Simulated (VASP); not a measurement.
# LiWN2 (R3m) in VASP: single point with PBEsol

Aim: the single point of LiWN2 with PBEsol.

Program: VASP 6.6.1. These are calculated values, not measurements. Logs are shortened: lines on timing, memory, paths and dates and some standing lists are left out, and cuts for length are marked.

## (1) The cell of the first run

It takes space group R3m (No. 160, trigonal). Conventional cell: a = 2.810 Å, b = 2.810 Å, c = 16.845 Å, α = 90.00°, β = 90.00°, γ = 120.00°. Within 2.6 Å of Li (site symmetry 3m) lie 6 N at 1.89 to 2.47 Å and 1 W at 2.54 Å. Within 2.7 Å of W (site symmetry 3m) lie 6 N at 2.02 to 2.27 Å and 1 Li at 2.54 Å. Within 2.5 Å of N (site symmetry 3m) lie 3 Li at 1.89 Å and 3 W at 2.27 Å. N (site symmetry 3m) has 3 W at 2.02 Å and 3 Li at 2.47 Å within 2.7 Å.

## (2) Single point, PBEsol (strained)

File INCAR:

```
ALGO = Normal
EDIFF = 1E-7
ENCUT = 520
GGA = PS
ISIF = 2
ISMEAR = 0
LASPH = T
LCHARG = F
LREAL = F
LWAVE = F
NBANDS = 22
NELM = 100
PREC = Accurate
SIGMA = 0.1
```

File KPOINTS:

```
k-points
0
Gamma
  18 18 18
```

File POSCAR:

```
LiWN2
1.0
    1.4051802244      0.8112811808      5.6149461441
   -1.4051802244      0.8112811808      5.6149461441
    0.0000000000     -1.6225623616      5.6149461441
Li W N
1 1 2
Direct
    0.1477643853      0.1477643853      0.1477643853
    0.9966904381      0.9966904381      0.9966904381
    0.4241027832      0.4241027832      0.4241027832
    0.5914413934      0.5914413934      0.5914413934
```

Potentials or basis: VASP PAW PBE potentials, release 64 (Li_sv, W_sv, N).

On the command line:

```sh
$ cat potpaw_PBE.64/Li_sv/POTCAR potpaw_PBE.64/W_sv/POTCAR potpaw_PBE.64/N/POTCAR > POTCAR
$ mpirun -np 1 vasp_std > vasp.out
```

OUTCAR:

```text
EDIFF = 1E-7
   ENCUT = 520
   GGA = PS
   ISIF = 2
   ISMEAR = 0
   LASPH = T
   LREAL = F
   NELM = 100
   PREC = Accurate

 ion  position               nearest neighbor table
   1  0.148  0.148  0.148-   3 1.89   3 1.89   3 1.89   2 2.54
   2  0.997  0.997  0.997-   4 2.02   4 2.02   4 2.02   3 2.27   3 2.27   3 2.27   1 2.54
   3  0.424  0.424  0.424-   1 1.89   1 1.89   1 1.89   2 2.27   2 2.27   2 2.27
   4  0.591  0.591  0.591-   2 2.02   2 2.02   2 2.02

  LATTYP: Found a trigonal (rhomboedric) cell.
 ALAT       =     5.8446838083
 COS(alpha) =     0.8843962262

  Lattice vectors:

 A1 = (   1.4051802244,   0.8112811808,   5.6149461441)
 A2 = (  -1.4051802244,   0.8112811808,   5.6149461441)
 A3 = (   0.0000000000,  -1.6225623616,   5.6149461441)

Analysis of symmetry for initial positions (statically):
=====================================================================
 Subroutine PRICEL returns:
 Original cell was already a primitive cell.

 Routine SETGRP: Setting up the symmetry group for a
 trigonal (rhombohedral) supercell.

 Subroutine GETGRP returns: Found  6 space group operations
 (whereof  6 operations were pure point group operations)
 out of a pool of 12 trial point group operations.

The static configuration has the point symmetry C_3v.

Analysis of symmetry for dynamics (positions and initial velocities):
=====================================================================
 Subroutine PRICEL returns:
 Original cell was already a primitive cell.

 Routine SETGRP: Setting up the symmetry group for a
 trigonal (rhombohedral) supercell.

 Subroutine GETGRP returns: Found  6 space group operations
 (whereof  6 operations were pure point group operations)
 out of a pool of 12 trial point group operations.

The dynamic configuration has the point symmetry C_3v.

 Subroutine INISYM returns: Found  6 space group operations
 (whereof  6 operations are pure point group operations),
 and found     1 'primitive' translations

----------------------------------------------------------------------------------------

                                     Primitive cell

  volume of cell :      38.4061

  direct lattice vectors                    reciprocal lattice vectors
     1.405180224  0.811281181  5.614946144     0.355826243  0.205436377  0.059365366
    -1.405180224  0.811281181  5.614946144    -0.355826243  0.205436377  0.059365366
     0.000000000 -1.622562362  5.614946144     0.000000000 -0.410872754  0.059365366

[... 87 lines left out ...]
   EDIFF  = 0.1E-06   stopping-criterion for ELM
   LREAL  =      F    real-space projection
   EDIFFG = 0.1E-05   stopping-criterion for IOM
   NSW    =      0    number of steps for IOM
   IBRION =     -1    ionic relax: 0-MD 1-quasi-New 2-CG
   NFREE  =      0    steps in history (QN), initial steepest desc. (CG)
   ISIF   =      2    stress and relaxation
   ISYM   =      2    0-nonsym 1-usesym 2-fastsym
   POTIM  = 0.5000    time-step for ionic-motion
   TEBEG  =    0.0;   TEEND  =   0.0 temperature during run
   PSTRESS=    0.0 pullay stress
   NELECT =      27.0000    total number of electrons
   NUPDOWN=      -1.0000    fix difference up-down
   EMIN   =  10.00;   EMAX   =-10.00  energy-range for DOS
   EFERMI =   0.00;   METHOD = LEGACY
   ISMEAR =     0;   SIGMA  =   0.10  broadening in eV -4-tet -1-fermi 0-gaus
   EFERMI_NEDOS =   21; number of points for ismear=-14 and -15
   IALGO  =     38    algorithm
   IMIX   =      4    mixing-type and parameters
     AMIX     =   0.40;   BMIX     =  1.00
     AMIX_MAG =   1.60;   BMIX_MAG =  1.00
  volume/ion in A,a.u.               =       9.60        64.79
  Fermi-wavevector in a.u.,A,eV,Ry     =   1.455669  2.750816 28.830371  2.118972
  Thomas-Fermi vector in A             =   2.572677
   LORBIT       =      0    0 simple, 1 ext, 2 COOP (PROOUT), +10 PAW based schemes
   GGA     = PS    functional components
   LHFCALC =     F    Hartree Fock is set to
   AEXX    =    0.0000 exact exchange contribution
   IVDW    =     0    specifies the selected vdW correction
   LEPSILON=     F    determine dielectric tensor
   LRPA    =     F    only Hartree local field effects (RPA)
 non-spin polarized calculation
 Gauss-broadening in eV      SIGMA  =   0.10
  energy-cutoff  :      520.00
  volume of cell :       38.41
 maximum number of plane-waves:      1050
 NGX is ok and might be reduce to    48
   NGX = 21   NGY = 21   NGZ = 21

 number of electron      27.0000000 magnetization

 Free energy of the ion-electron system (eV)
  ---------------------------------------------------
  ext. energy  EPLUGINS =         0.00000000
  ---------------------------------------------------
  free energy    TOTEN  =       -33.88643384 eV

  energy without entropy =      -33.87783269  energy(sigma->0) =      -33.88213326

 E-fermi :   7.1865     XC(G=0): -12.1624

 val. band max:        7.1857912387   @ k =  -0.2778   0.3333   0.1667
 cond. band min:       7.1902193940   @ k =   0.4444   0.2222   0.1667
 fundamental gap:      0.0044281553
 Fermi energy:         7.1865374299

 k-point     1 :       0.0000    0.0000    0.0000
  band No.  band energies     occupation
      1     -67.5516      2.00000
      2     -36.2933      2.00000
      3     -31.7876      2.00000
      4     -31.3477      2.00000
      5     -31.3477      2.00000
      6      -9.1150      2.00000
[... 589 lines left out ...]
     21      20.2224      0.00000
     22      21.1611      0.00000

 [... further k-points ...]

------------------------ aborting loop because EDIFF is reached ----------------------------------------

  FORCE on cell =-STRESS in cart. coord.  units (eV):
  Direction    XX          YY          ZZ          XY          YZ          ZX
  --------------------------------------------------------------------------------------
  -------------------------------------------------------------------------------------
  Total        4.5142976      4.5142976     -5.4730080      0.0000000      0.0000000      0.0000000
  in kB      188.3217554    188.3217553   -228.3160217      0.0000000      0.0000000      0.0000000
  external PRESSURE =      49.4424963 kB  Pullay stress =       0.0000000 kB

 VOLUME and BASIS-vectors are now :
 -----------------------------------------------------------------------------
  energy-cutoff  :      520.00
  volume of cell :       38.41
      direct lattice vectors                 reciprocal lattice vectors
     1.405180224  0.811281181  5.614946144     0.355826243  0.205436377  0.059365366
    -1.405180224  0.811281181  5.614946144    -0.355826243  0.205436377  0.059365366
     0.000000000 -1.622562362  5.614946144     0.000000000 -0.410872754  0.059365366

 POSITION                                       TOTAL-FORCE (eV/Angst)
 -----------------------------------------------------------------------------------
      0.00000      0.00000      2.48907         0.000000     -0.000000      1.820407
      0.00000      0.00000     16.78909         0.000000     -0.000000      3.094227
      0.00000      0.00000      7.14394         0.000000      0.000000     -5.450681
      0.00000      0.00000      9.96273         0.000000     -0.000000      0.536047
 -----------------------------------------------------------------------------------
    total drift:                                0.000000      0.000000     -0.000127

  FREE ENERGIE OF THE ION-ELECTRON SYSTEM (eV)
  ---------------------------------------------------
  free  energy   TOTEN  =       -33.8864338416 eV

  energy  without entropy=      -33.8778326877  energy(sigma->0) =      -33.88213326
```

OSZICAR:

```text
N       E                     dE             d eps       ncg     rms          rms(c)
DAV:   1     0.212313808542E+03    0.21231E+03   -0.13462E+04 25568   0.133E+03
DAV:   2    -0.268239108473E+02   -0.23914E+03   -0.22954E+03 28738   0.388E+02
DAV:   3    -0.410324404146E+02   -0.14209E+02   -0.14052E+02 40206   0.854E+01
DAV:   4    -0.415234819089E+02   -0.49104E+00   -0.48894E+00 34542   0.114E+01
DAV:   5    -0.415277901618E+02   -0.43083E-02   -0.43078E-02 33598   0.123E+00    0.350E+01
DAV:   6    -0.361831001933E+02    0.53447E+01   -0.71509E+01 31352   0.441E+01    0.121E+01
DAV:   7    -0.344183968969E+02    0.17647E+01   -0.26810E+01 31098   0.239E+01    0.116E+01
DAV:   8    -0.339642579606E+02    0.45414E+00   -0.46371E+00 30812   0.112E+01    0.330E+00
DAV:   9    -0.338965351334E+02    0.67723E-01   -0.40781E-01 29702   0.421E+00    0.941E-01
DAV:  10    -0.338865751972E+02    0.99599E-02   -0.89870E-02 31316   0.164E+00    0.264E-01
DAV:  11    -0.338865751981E+02   -0.90040E-09   -0.56642E-03 32930   0.448E-01    0.158E-01
DAV:  12    -0.338864196110E+02    0.15559E-03   -0.22518E-03 31850   0.256E-01    0.292E-02
DAV:  13    -0.338864317250E+02   -0.12114E-04   -0.13553E-04 28224   0.806E-02    0.175E-02
DAV:  14    -0.338864340844E+02   -0.23594E-05   -0.16410E-05 28080   0.335E-02    0.836E-03
DAV:  15    -0.338864338457E+02    0.23875E-06   -0.21218E-06 31316   0.117E-02    0.222E-03
DAV:  16    -0.338864338416E+02    0.40368E-08   -0.87052E-08 18926   0.249E-03
   1 F= -.33886434E+02 E0= -.33882133E+02  d E =-.860115E-02
```

Run time: 24 min. Hardware: 1 thread of AMD EPYC 9R45 (Zen 5), shared host; peak memory 0.66 GiB.

Results:

- Free energy: -33.8864 eV
- Largest force: 5.451 eV/Å
- Band gap on the k mesh: zero (an odd number of electrons rules out a gap without spin polarisation)

Forces on the atoms (eV/Å):
```
Li   0.000  0.000  1.820
W    0.000  0.000  3.094
N    0.000  0.000 -5.451
N    0.000  0.000  0.536
```

Levels at points of the mesh, in eV from the Fermi level:
```
           k point  band 12  band 13  band 14  band 15  band 16  band 17
(0.00, 0.00, 0.00)    -0.11     0.05     0.05     0.54     0.54     5.41
(0.50, 0.00, 0.00)    -3.28    -0.92    -0.87     3.97     4.08     5.93
(0.50, 0.50, 0.00)    -2.46    -1.14    -0.96     3.98     4.29     5.79
(0.50, 0.50, 0.50)     0.18     0.18     0.54     0.54     1.23     5.23
```

Caveat: the cell differs from its parent crystal (strained); the cutoff is under 1.25 times the usual one of these potentials, so pressure, stress and relaxed cells hold a basis-set (Pulay) error; the PAW data sets were made with another functional, which shifts forces and pressure a little; spin-orbit coupling is left out, which moves the levels of the heavy elements.
